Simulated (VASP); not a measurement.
# SrMg2 (P6_3/mmc) in VASP: single point with LDA

Aim: the single point of SrMg2 with LDA.

Program: VASP 6.6.1. These are calculated values, not measurements. Logs are shortened: lines on timing, memory, paths and dates and some standing lists are left out, and cuts for length are marked.

**1. The cell of the first run**

The structure is hexagonal, space group P6_3/mmc (No. 194). The conventional cell has a = 6.304 Å, b = 6.304 Å, c = 10.143 Å, α = 90.00°, β = 90.00°, γ = 120.00°. Sr (site symmetry 3m) has 12 Mg at 3.63 to 3.69 Å and 4 Sr at 3.84 to 3.85 Å within 4.8 Å. Within 4.1 Å of Mg (site symmetry mm2) lie 6 Mg at 3.12 to 3.15 Å and 6 Sr at 3.63 to 3.69 Å. Mg (site symmetry -3m) has 6 Mg at 3.12 Å and 6 Sr at 3.69 Å within 4.1 Å.

**2. Single point, LDA**

INCAR

```
SYSTEM = SrMg2
PREC = Accurate
ENCUT = 520
EDIFF = 1E-6
ISMEAR = -1
SIGMA = 0.05
LREAL = .FALSE.
LASPH = .TRUE.
NELM = 100
ALGO = Normal
ISIF = 2
LWAVE = .FALSE.
LCHARG = .FALSE.
NBANDS = 40
```

KPOINTS

```
regular mesh
0
G
  7 7 4
  0 0 0
```

POSCAR

```
SrMg2
1.0
    6.3040712751      0.0000000280      0.0000000000
   -3.1520356618      5.4594858575      0.0000000000
    0.0000000000      0.0000000000     10.1428465834
Sr Mg
4 8
Direct
    0.3333333333      0.6666666667      0.9399051349
    0.3333333333      0.6666666667      0.5600948651
    0.6666666667      0.3333333333      0.0600948651
    0.6666666667      0.3333333333      0.4399051349
    0.8332117600      0.1667882400      0.7500000000
    0.6664235200      0.8332117600      0.2500000000
    0.3335764800      0.1667882400      0.7500000000
    0.8332117600      0.6664235200      0.7500000000
    0.1667882400      0.3335764800      0.2500000000
    0.1667882400      0.8332117600      0.2500000000
    0.0000000000      0.0000000000      0.5000000000
    0.0000000000      0.0000000000      0.0000000000
```

Potentials or basis: VASP PAW LDA potentials, release 64 (Sr_sv, Mg).

The run is started by

```sh
cat potpaw_LDA.64/Sr_sv/POTCAR potpaw_LDA.64/Mg/POTCAR > POTCAR
mpirun -np 1 vasp_std > vasp.out
```

OUTCAR:

```text
SYSTEM = SrMg2
   PREC = Accurate
   ENCUT = 520
   EDIFF = 1E-6
   ISMEAR = -1
   LREAL = .FALSE.
   LASPH = .TRUE.
   NELM = 100
   ISIF = 2

 ion  position               nearest neighbor table
   1  0.333  0.667  0.940-  10 3.63   9 3.63   6 3.63  12 3.69  12 3.69  12 3.69   7 3.69   8 3.69
                             5 3.69   5 3.69   7 3.69   8 3.69   3 3.84   3 3.84   3 3.84   2 3.85
   2  0.333  0.667  0.560-  10 3.63   9 3.63   6 3.63  11 3.69  11 3.69  11 3.69   7 3.69   8 3.69
                             5 3.69   5 3.69   7 3.69   8 3.69   4 3.84   4 3.84   4 3.84   1 3.85
   3  0.667  0.333  0.060-   5 3.63   8 3.63   7 3.63  12 3.69  12 3.69  12 3.69   6 3.69   9 3.69
                            10 3.69  10 3.69   6 3.69   9 3.69   1 3.84   1 3.84   1 3.84   4 3.85
   4  0.667  0.333  0.440-   5 3.63   8 3.63   7 3.63  11 3.69  11 3.69  11 3.69   6 3.69   9 3.69
                            10 3.69  10 3.69   6 3.69   9 3.69   2 3.84   2 3.84   2 3.84   3 3.85
   5  0.833  0.167  0.750-  11 3.12  12 3.12   8 3.15   7 3.15   8 3.15   7 3.15   4 3.63   3 3.63
                             2 3.69   1 3.69   1 3.69   2 3.69
   6  0.666  0.833  0.250-  11 3.12  12 3.12   9 3.15  10 3.15   9 3.15  10 3.15   1 3.63   2 3.63
                             3 3.69   4 3.69   3 3.69   4 3.69
   7  0.334  0.167  0.750-  11 3.12  12 3.12   8 3.15   5 3.15   8 3.15   5 3.15   3 3.63   4 3.63
                             1 3.69   2 3.69   1 3.69   2 3.69
   8  0.833  0.666  0.750-  11 3.12  12 3.12   7 3.15   5 3.15   7 3.15   5 3.15   3 3.63   4 3.63
                             2 3.69   1 3.69   1 3.69   2 3.69
   9  0.167  0.334  0.250-  11 3.12  12 3.12   6 3.15  10 3.15   6 3.15  10 3.15   1 3.63   2 3.63
                             4 3.69   3 3.69   3 3.69   4 3.69
  10  0.167  0.833  0.250-  11 3.12  12 3.12   9 3.15   6 3.15   9 3.15   6 3.15   2 3.63   1 3.63
                             3 3.69   4 3.69   4 3.69   3 3.69
  11  0.000  0.000  0.500-   8 3.12   9 3.12   6 3.12   7 3.12   5 3.12  10 3.12   2 3.69   4 3.69
                             2 3.69   4 3.69   4 3.69   2 3.69
  12  0.000  0.000  0.000-   8 3.12   9 3.12   6 3.12   7 3.12   5 3.12  10 3.12   1 3.69   3 3.69
                             1 3.69   3 3.69   3 3.69   1 3.69

  LATTYP: Found a hexagonal cell.
 ALAT       =     6.3040712751
 C/A-ratio  =     1.6089358988

  Lattice vectors:

 A1 = (   6.3040712751,   0.0000000280,   0.0000000000)
 A2 = (  -3.1520356618,   5.4594858575,   0.0000000000)
 A3 = (   0.0000000000,   0.0000000000,  10.1428465834)

Analysis of symmetry for initial positions (statically):
=====================================================================
 Subroutine PRICEL returns:
 Original cell was already a primitive cell.

 Routine SETGRP: Setting up the symmetry group for a
 hexagonal supercell.

[... 156 lines left out ...]
   IALGO  =     38    algorithm
   IMIX   =      4    mixing-type and parameters
     AMIX     =   0.40;   BMIX     =  1.00
     AMIX_MAG =   1.60;   BMIX_MAG =  1.00
  volume/ion in A,a.u.               =      29.09       196.31
  Fermi-wavevector in a.u.,A,eV,Ry     =   0.889529  1.680965 10.765762  0.791261
  Thomas-Fermi vector in A             =   2.011101
   LORBIT       =      0    0 simple, 1 ext, 2 COOP (PROOUT), +10 PAW based schemes
   GGA     = CA    functional components
   LHFCALC =     F    Hartree Fock is set to
   AEXX    =    0.0000 exact exchange contribution
   IVDW    =     0    specifies the selected vdW correction
   LEPSILON=     F    determine dielectric tensor
   LRPA    =     F    only Hartree local field effects (RPA)
 non-spin polarized calculation
  energy-cutoff  :      520.00
  volume of cell :      349.09
 maximum number of plane-waves:      9439
 NGX is ok and might be reduce to    48
   NGX = 23   NGY = 23   NGZ = 37

 number of electron      56.0000000 magnetization

 Free energy of the ion-electron system (eV)
  ---------------------------------------------------
  ext. energy  EPLUGINS =         0.00000000
  ---------------------------------------------------
  free energy    TOTEN  =       -23.77763323 eV

  energy without entropy =      -23.71709876  energy(sigma->0) =      -23.74736600

 E-fermi :   2.3067     XC(G=0):  -8.6016

 val. band max:        2.2611209131   @ k =   0.2857   0.0000   0.2500
 cond. band min:       2.3082500088   @ k =   0.0000   0.0000   0.0000
 fundamental gap:      0.0471290958
 Fermi energy:         2.3067371943

 k-point     1 :       0.0000    0.0000    0.0000
  band No.  band energies     occupation
      1     -33.4016      2.00000
      2     -33.3919      2.00000
      3     -33.3713      2.00000
      4     -33.3617      2.00000
      5     -15.6195      2.00000
      6     -15.6195      2.00000
[... 1021 lines left out ...]
     39       4.9249      0.00000
     40       4.9254      0.00000

------------------------ aborting loop because EDIFF is reached ----------------------------------------

  FORCE on cell =-STRESS in cart. coord.  units (eV):
  Direction    XX          YY          ZZ          XY          YZ          ZX
  --------------------------------------------------------------------------------------
  -------------------------------------------------------------------------------------
  Total       -0.6405951     -0.6405951     -0.6068580      0.0000000      0.0000000      0.0000000
  in kB       -2.9400956     -2.9400956     -2.7852551      0.0000000      0.0000000      0.0000000
  external PRESSURE =      -2.8884821 kB  Pullay stress =       0.0000000 kB

 VOLUME and BASIS-vectors are now :
 -----------------------------------------------------------------------------
  energy-cutoff  :      520.00
  volume of cell :      349.09
      direct lattice vectors                 reciprocal lattice vectors
     6.304071275  0.000000028  0.000000000     0.158627648  0.091583716  0.000000000
    -3.152035662  5.459485857  0.000000000    -0.000000001  0.183167431  0.000000000
     0.000000000  0.000000000 10.142846583     0.000000000  0.000000000  0.098591652

 POSITION                                       TOTAL-FORCE (eV/Angst)
 -----------------------------------------------------------------------------------
     -0.00000      3.63966      9.53331        -0.000000      0.000000     -0.002280
     -0.00000      3.63966      5.68096        -0.000000      0.000000      0.002280
      3.15204      1.81983      0.60953        -0.000000      0.000000      0.002280
      3.15204      1.81983      4.46189        -0.000000      0.000000     -0.002280
      4.72690      0.91058      7.60713        -0.000217      0.000125      0.000000
      1.57487      4.54891      2.53571        -0.000217     -0.000125     -0.000000
      1.57717      0.91058      7.60713         0.000217      0.000125     -0.000000
      3.15204      3.63833      7.60713         0.000000     -0.000250     -0.000000
     -0.00000      1.82116      2.53571        -0.000000      0.000250      0.000000
     -1.57487      4.54891      2.53571         0.000217     -0.000125      0.000000
      0.00000      0.00000      5.07142        -0.000000      0.000000     -0.000000
      0.00000      0.00000      0.00000        -0.000000      0.000000     -0.000000
 -----------------------------------------------------------------------------------
    total drift:                               -0.000000      0.000000     -0.000000

  FREE ENERGIE OF THE ION-ELECTRON SYSTEM (eV)
  ---------------------------------------------------
  free  energy   TOTEN  =       -23.7776332339 eV

  energy  without entropy=      -23.7170987569  energy(sigma->0) =      -23.74736600
```

OSZICAR:

```text
N       E                     dE             d eps       ncg     rms          rms(c)
DAV:   1     0.302445947217E+03    0.30245E+03   -0.22945E+04  1920   0.115E+03
DAV:   2     0.549918682301E+01   -0.29695E+03   -0.29052E+03  2248   0.254E+02
DAV:   3    -0.219391138850E+02   -0.27438E+02   -0.27033E+02  2960   0.557E+01
DAV:   4    -0.238320597926E+02   -0.18929E+01   -0.18840E+01  2936   0.137E+01
DAV:   5    -0.239100099786E+02   -0.77950E-01   -0.77936E-01  2768   0.253E+00    0.342E+01
DAV:   6    -0.238213823349E+02    0.88628E-01   -0.13473E-01  2568   0.176E+00    0.186E+01
DAV:   7    -0.237810664864E+02    0.40316E-01   -0.10594E-01  2464   0.182E+00    0.106E+00
DAV:   8    -0.237774273570E+02    0.36391E-02   -0.16866E-02  2872   0.447E-01    0.230E-01
DAV:   9    -0.237776249946E+02   -0.19764E-03   -0.15545E-03  2696   0.971E-02    0.966E-02
DAV:  10    -0.237776408017E+02   -0.15807E-04   -0.21239E-04  2528   0.462E-02    0.501E-02
DAV:  11    -0.237776336997E+02    0.71020E-05   -0.15288E-05  2472   0.198E-02    0.161E-02
DAV:  12    -0.237776332339E+02    0.46585E-06   -0.40230E-06  2048   0.511E-03
   1 F= -.23777633E+02 E0= -.23747366E+02  d E =-.605345E-01
```

stdout:

```text
POSCAR found type information on POSCAR SrMg
 POSCAR found :  2 types and      12 ions
 scaLAPACK will be used
 LDA part: xc-table for (Slater(with rela. corr.)+CA(PZ))
 , standard interpolation
 POSCAR, INCAR and KPOINTS ok, starting setup
 FFT: planning ... GRIDC
 FFT: planning ... GRID_SOFT
 FFT: planning ... GRID
 WAVECAR not read
 entering main loop
```

Wall time 4 min (1 thread of Intel Xeon Platinum 8488C (Sapphire Rapids), shared host); peak memory 0.5 GiB.

Results:

```yaml
Free_energy: -23.7776 eV
Pressure: -0.3 GPa
Band_gap_on_the_k_mesh: zero (bands 28 and 29 overlap by 0.51 eV)
```

Forces on the atoms (eV/Å):
```
Sr   0.000  0.000 -0.002
Sr   0.000  0.000  0.002
Sr   0.000  0.000  0.002
Sr   0.000  0.000 -0.002
Mg   0.000  0.000  0.000
Mg   0.000  0.000  0.000
Mg   0.000  0.000  0.000
Mg   0.000  0.000  0.000
Mg   0.000  0.000  0.000
Mg   0.000  0.000  0.000
Mg   0.000  0.000  0.000
Mg   0.000  0.000  0.000
```

The gap in the log of VASP goes by the Fermi energy; the results here count the filled bands.